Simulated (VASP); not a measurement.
# LiMnF4 (Cmmm) in VASP: single point with PBEsol+U

Aim: the single point of LiMnF4 with PBEsol+U.

Everything below comes from runs of VASP 6.6.1. Logs are shortened: lines on timing, memory, paths and dates and some standing lists are left out, and cuts for length are marked.

## (1) The cell of the first run

Symmetry: Cmmm, No. 65, orthorhombic system. The conventional cell has a = 6.231 Å, b = 6.507 Å, c = 3.107 Å, α = 90.00°, β = 90.00°, γ = 90.00°. Within 2.4 Å of Mn (site symmetry mmm) lie 6 F at 1.81 to 2.01 Å. F (site symmetry 2mm) has 1 Mn at 1.81 Å and 2 Li at 2.03 Å within 2.4 Å. F (site symmetry m2m) has 1 Li at 1.98 Å and 2 Mn at 2.01 Å and 1 F at 2.56 Å within 2.6 Å. Li (site symmetry mmm) has 6 F at 1.98 to 2.03 Å within 2.6 Å.

## (2) Single point, PBEsol+U, collinear spin, ferromagnetic start

Contents of INCAR:

```
SYSTEM = LiMnF4
PREC = Accurate
ENCUT = 520
EDIFF = 1E-6
ISMEAR = -1
SIGMA = 0.02
LREAL = .FALSE.
LASPH = .TRUE.
NELM = 150
ALGO = Normal
ISIF = 2
LWAVE = .FALSE.
LCHARG = .FALSE.
ISPIN = 2
MAGMOM = 4 4 0 0 0 0 0 0 0 0 0 0
LORBIT = 11
LMAXMIX = 4
LDAU = .TRUE.
LDAUTYPE = 2
LDAUL = 2 -1 -1
LDAUU = 3.9 0 0
LDAUJ = 0 0 0
LDAUPRINT = 1
GGA = PS
NBANDS = 60
```

Contents of KPOINTS:

```
regular mesh
0
G
  4 5 5
  0 0 0
```

Contents of POSCAR:

```
LiMnF4
1.0
    0.0000000000      0.0000000000      6.2136185800
    3.1157267800     -3.2537092400      0.0000000000
    3.1157267800      3.2537092400      0.0000000000
Mn F Li
2 8 2
Direct
    0.2500000000      0.5000000000      0.5000000000
    0.7500000000      0.5000000000      0.5000000000
    0.2500000000      0.7911131100      0.7911131100
    0.7500000000      0.7911131100      0.7911131100
    0.2500000000      0.2088868900      0.2088868900
    0.7500000000      0.2088868900      0.2088868900
    0.0000000000      0.3035956600      0.6964043400
    0.5000000000      0.3035956600      0.6964043400
    0.0000000000      0.6964043400      0.3035956600
    0.5000000000      0.6964043400      0.3035956600
    0.0000000000      0.0000000000      0.0000000000
    0.5000000000      0.0000000000      0.0000000000
```

Potentials or basis: VASP PAW PBE potentials, release 64 (Mn_pv, F, Li_sv).

Command:

```
$ cat potpaw_PBE.64/Mn_pv/POTCAR potpaw_PBE.64/F/POTCAR potpaw_PBE.64/Li_sv/POTCAR > POTCAR
$ mpirun -np 1 vasp_std > vasp.out
```

OUTCAR:

```text
SYSTEM = LiMnF4
   PREC = Accurate
   ENCUT = 520
   EDIFF = 1E-6
   ISMEAR = -1
   LREAL = .FALSE.
   LASPH = .TRUE.
   NELM = 150
   ISIF = 2
   ISPIN = 2
   LORBIT = 11
   GGA = PS

 ion  position               nearest neighbor table
   1  0.250  0.500  0.500-   3 1.81   5 1.81   7 2.01   8 2.01   9 2.01  10 2.01   2 3.11   2 3.11

   2  0.750  0.500  0.500-   4 1.81   6 1.81   7 2.01   8 2.01   9 2.01  10 2.01   1 3.11   1 3.11

   3  0.250  0.791  0.791-   1 1.81  11 2.03  12 2.03
   4  0.750  0.791  0.791-   2 1.81  11 2.03  12 2.03
   5  0.250  0.209  0.209-   1 1.81  11 2.03  12 2.03
   6  0.750  0.209  0.209-   2 1.81  11 2.03  12 2.03
   7  0.000  0.304  0.696-  11 1.98   2 2.01   1 2.01
   8  0.500  0.304  0.696-  12 1.98   2 2.01   1 2.01
   9  0.000  0.696  0.304-  11 1.98   2 2.01   1 2.01
  10  0.500  0.696  0.304-  12 1.98   2 2.01   1 2.01
  11  0.000  0.000  0.000-   7 1.98   9 1.98   5 2.03   6 2.03   3 2.03   4 2.03
  12  0.500  0.000  0.000-   8 1.98  10 1.98   5 2.03   6 2.03   3 2.03   4 2.03

  LATTYP: Found a base centered orthorhombic cell.
 ALAT       =     6.2314535600
 B/A-ratio  =     1.0442858022
 C/A-ratio  =     0.9971379101

  Lattice vectors:

 A1 = (   3.1157267800,  -3.2537092400,   0.0000000000)
 A2 = (   3.1157267800,   3.2537092400,   0.0000000000)
 A3 = (   0.0000000000,   0.0000000000,   6.2136185800)

Analysis of symmetry for initial positions (statically):
=====================================================================
 Subroutine PRICEL returns following result:

  LATTYP: Found a base centered orthorhombic cell.
 ALAT       =     6.2314535600
 B/A-ratio  =     1.0442858022
 C/A-ratio  =     0.4985689551
[... 12 lines left out ...]
 Subroutine GETGRP returns: Found  8 space group operations
 (whereof  8 operations were pure point group operations)
 out of a pool of  8 trial point group operations.

The static configuration has the point symmetry D_2h.

Analysis of symmetry for dynamics (positions and initial velocities):
=====================================================================
 Subroutine PRICEL returns following result:

  LATTYP: Found a base centered orthorhombic cell.
 ALAT       =     6.2314535600
 B/A-ratio  =     1.0442858022
 C/A-ratio  =     0.4985689551
[... 12 lines left out ...]
 Subroutine GETGRP returns: Found  8 space group operations
 (whereof  8 operations were pure point group operations)
 out of a pool of  8 trial point group operations.

The dynamic configuration has the point symmetry D_2h.

Analysis of structural, dynamic, and magnetic symmetry:
[... 247 lines left out ...]
  energy without entropy =      -66.64375319  energy(sigma->0) =      -66.64375319

 E-fermi :   1.2256     XC(G=0): -10.2735

 val. band max:        0.7078745593   @ k =   0.0000   0.4000   0.0000
 cond. band min:       2.0418159524   @ k =   0.0000  -0.4000   0.4000
 fundamental gap:      1.3339413931
 Fermi energy:         1.2255552508

 spin component 1

 k-point     1 :       0.0000    0.0000    0.0000
  band No.  band energies     occupation
      1     -49.5627      1.00000
      2     -49.5599      1.00000
      3     -49.1381      1.00000
      4     -49.0951      1.00000
      5     -49.0270      1.00000
      6     -49.0198      1.00000
[... 2825 lines left out ...]
     55      12.5399      0.00000
     56      12.5399      0.00000

 [... further k-points ...]

 [bands above 56 left out]

------------------------ aborting loop because EDIFF is reached ----------------------------------------

  FORCE on cell =-STRESS in cart. coord.  units (eV):
  Direction    XX          YY          ZZ          XY          YZ          ZX
  --------------------------------------------------------------------------------------
  -------------------------------------------------------------------------------------
  Total        2.5469164      1.2177929      1.5823332     -0.0000000      0.0000000      0.0000000
  in kB       32.3901214     15.4871434     20.1231436     -0.0000000      0.0000000      0.0000000
  external PRESSURE =      22.6668028 kB  Pullay stress =       0.0000000 kB

 VOLUME and BASIS-vectors are now :
 -----------------------------------------------------------------------------
  energy-cutoff  :      520.00
  volume of cell :      125.98
      direct lattice vectors                 reciprocal lattice vectors
     0.000000000  0.000000000  6.213618580     0.000000000  0.000000000  0.160936818
     3.115726780 -3.253709240  0.000000000     0.160476202 -0.153670769  0.000000000
     3.115726780  3.253709240  0.000000000     0.160476202  0.153670769  0.000000000

 POSITION                                       TOTAL-FORCE (eV/Angst)
 -----------------------------------------------------------------------------------
      3.11573      0.00000      1.55340         0.000000     -0.000000      0.000000
      3.11573      0.00000      4.66021         0.000000     -0.000000      0.000000
      4.92978      0.00000      1.55340         0.205183     -0.000000      0.000000
      4.92978      0.00000      4.66021         0.205183     -0.000000     -0.000000
      1.30167      0.00000      1.55340        -0.205183     -0.000000     -0.000000
      1.30167      0.00000      4.66021        -0.205183     -0.000000     -0.000000
      3.11573      1.27809      0.00000         0.000000      0.022559     -0.000000
      3.11573      1.27809      3.10681         0.000000      0.022559     -0.000000
      3.11573     -1.27809      0.00000         0.000000     -0.022559      0.000000
      3.11573     -1.27809      3.10681         0.000000     -0.022559      0.000000
      0.00000      0.00000      0.00000         0.000000     -0.000000      0.000000
      0.00000      0.00000      3.10681         0.000000     -0.000000     -0.000000
 -----------------------------------------------------------------------------------
    total drift:                                0.000000     -0.000000      0.000000

  FREE ENERGIE OF THE ION-ELECTRON SYSTEM (eV)
  ---------------------------------------------------
  free  energy   TOTEN  =       -66.6437531915 eV

  energy  without entropy=      -66.6437531915  energy(sigma->0) =      -66.64375319

 total charge

# of ion       s       p       d       tot
------------------------------------------
    1        0.271   6.331   4.786  11.388
    2        0.271   6.331   4.786  11.388
    3        1.736   4.367   0.000   6.102
    4        1.736   4.367   0.000   6.102
    5        1.736   4.367   0.000   6.102
    6        1.736   4.367   0.000   6.102
    7        1.735   4.364   0.000   6.099
    8        1.735   4.364   0.000   6.099
    9        1.735   4.364   0.000   6.099
   10        1.735   4.364   0.000   6.099
   11        2.012   0.043   0.000   2.055
   12        2.012   0.043   0.000   2.055
--------------------------------------------------
tot         18.447  47.671   9.572  75.690

 magnetization (x)

# of ion       s       p       d       tot
------------------------------------------
    1        0.018   0.027   3.770   3.814
    2        0.018   0.027   3.770   3.814
    3       -0.000  -0.005   0.000  -0.005
    4       -0.000  -0.005   0.000  -0.005
    5       -0.000  -0.005   0.000  -0.005
    6       -0.000  -0.005   0.000  -0.005
    7        0.004   0.040   0.000   0.043
    8        0.004   0.040   0.000   0.043
    9        0.004   0.040   0.000   0.043
   10        0.004   0.040   0.000   0.043
   11        0.000   0.001   0.000   0.001
   12        0.000   0.001   0.000   0.001
--------------------------------------------------
tot          0.051   0.194   7.539   7.785
```

stdout:

```text
POSCAR found type information on POSCAR MnF Li
 POSCAR found :  3 types and      12 ions
 scaLAPACK will be used
 -----------------------------------------------------------------------------
|                                                                             |
|                                                                             |
|     You enforced a specific xc type in the INCAR file but a different       |
|     I HOPE YOU KNOW WHAT YOU ARE DOING!                                     |
|                                                                             |
 -----------------------------------------------------------------------------

 LDA part: xc-table for (Slater+PW92), standard interpolation
 POSCAR, INCAR and KPOINTS ok, starting setup
 FFT: planning ... GRIDC
 FFT: planning ... GRID_SOFT
 FFT: planning ... GRID
 WAVECAR not read
 entering main loop
```

It took 8.8 min on 1 thread of Intel Xeon Platinum 8488C (Sapphire Rapids), shared host; peak memory 0.46 GiB.

What came out:

```
Free energy                                           : -66.6438 eV
Largest force                                         : 0.205 eV/Å
Band gap on the k mesh                                : 1.33 eV
Net moment                                            : 8.00 μB per cell
Site moments                                          : Mn +3.81; F -0.01, +0.04 (each value once); Li +0.00 μB
Valence electrons inside the program's atomic spheres : Mn 11.39; F 6.10; Li 2.06
```

Forces on the atoms (eV/Å):
```
Mn   0.000  0.000  0.000
Mn   0.000  0.000  0.000
F    0.205  0.000  0.000
F    0.205  0.000  0.000
F   -0.205  0.000  0.000
F   -0.205  0.000  0.000
F    0.000  0.023  0.000
F    0.000  0.023  0.000
F    0.000 -0.023  0.000
F    0.000 -0.023  0.000
Li   0.000  0.000  0.000
Li   0.000  0.000  0.000
```

Eigenvalues of the final occupation matrices:
```csv
site,spin,trace,eigenvalues
site 1 d,1,4.29,0.39 0.95 0.97 0.97 1.01
site 1 d,2,0.52,0.03 0.06 0.06 0.13 0.24
site 2 d,1,4.29,0.39 0.95 0.97 0.97 1.01
site 2 d,2,0.52,0.03 0.06 0.06 0.13 0.24
```

Caveat: the cutoff is under 1.25 times the usual one of these potentials, so pressure, stress and relaxed cells hold a basis-set (Pulay) error; the PAW data sets were made with another functional, which shifts forces and pressure a little; the run started ferromagnetic, and an antiferromagnetic order may lie lower in energy. A k mesh can miss the band edges.
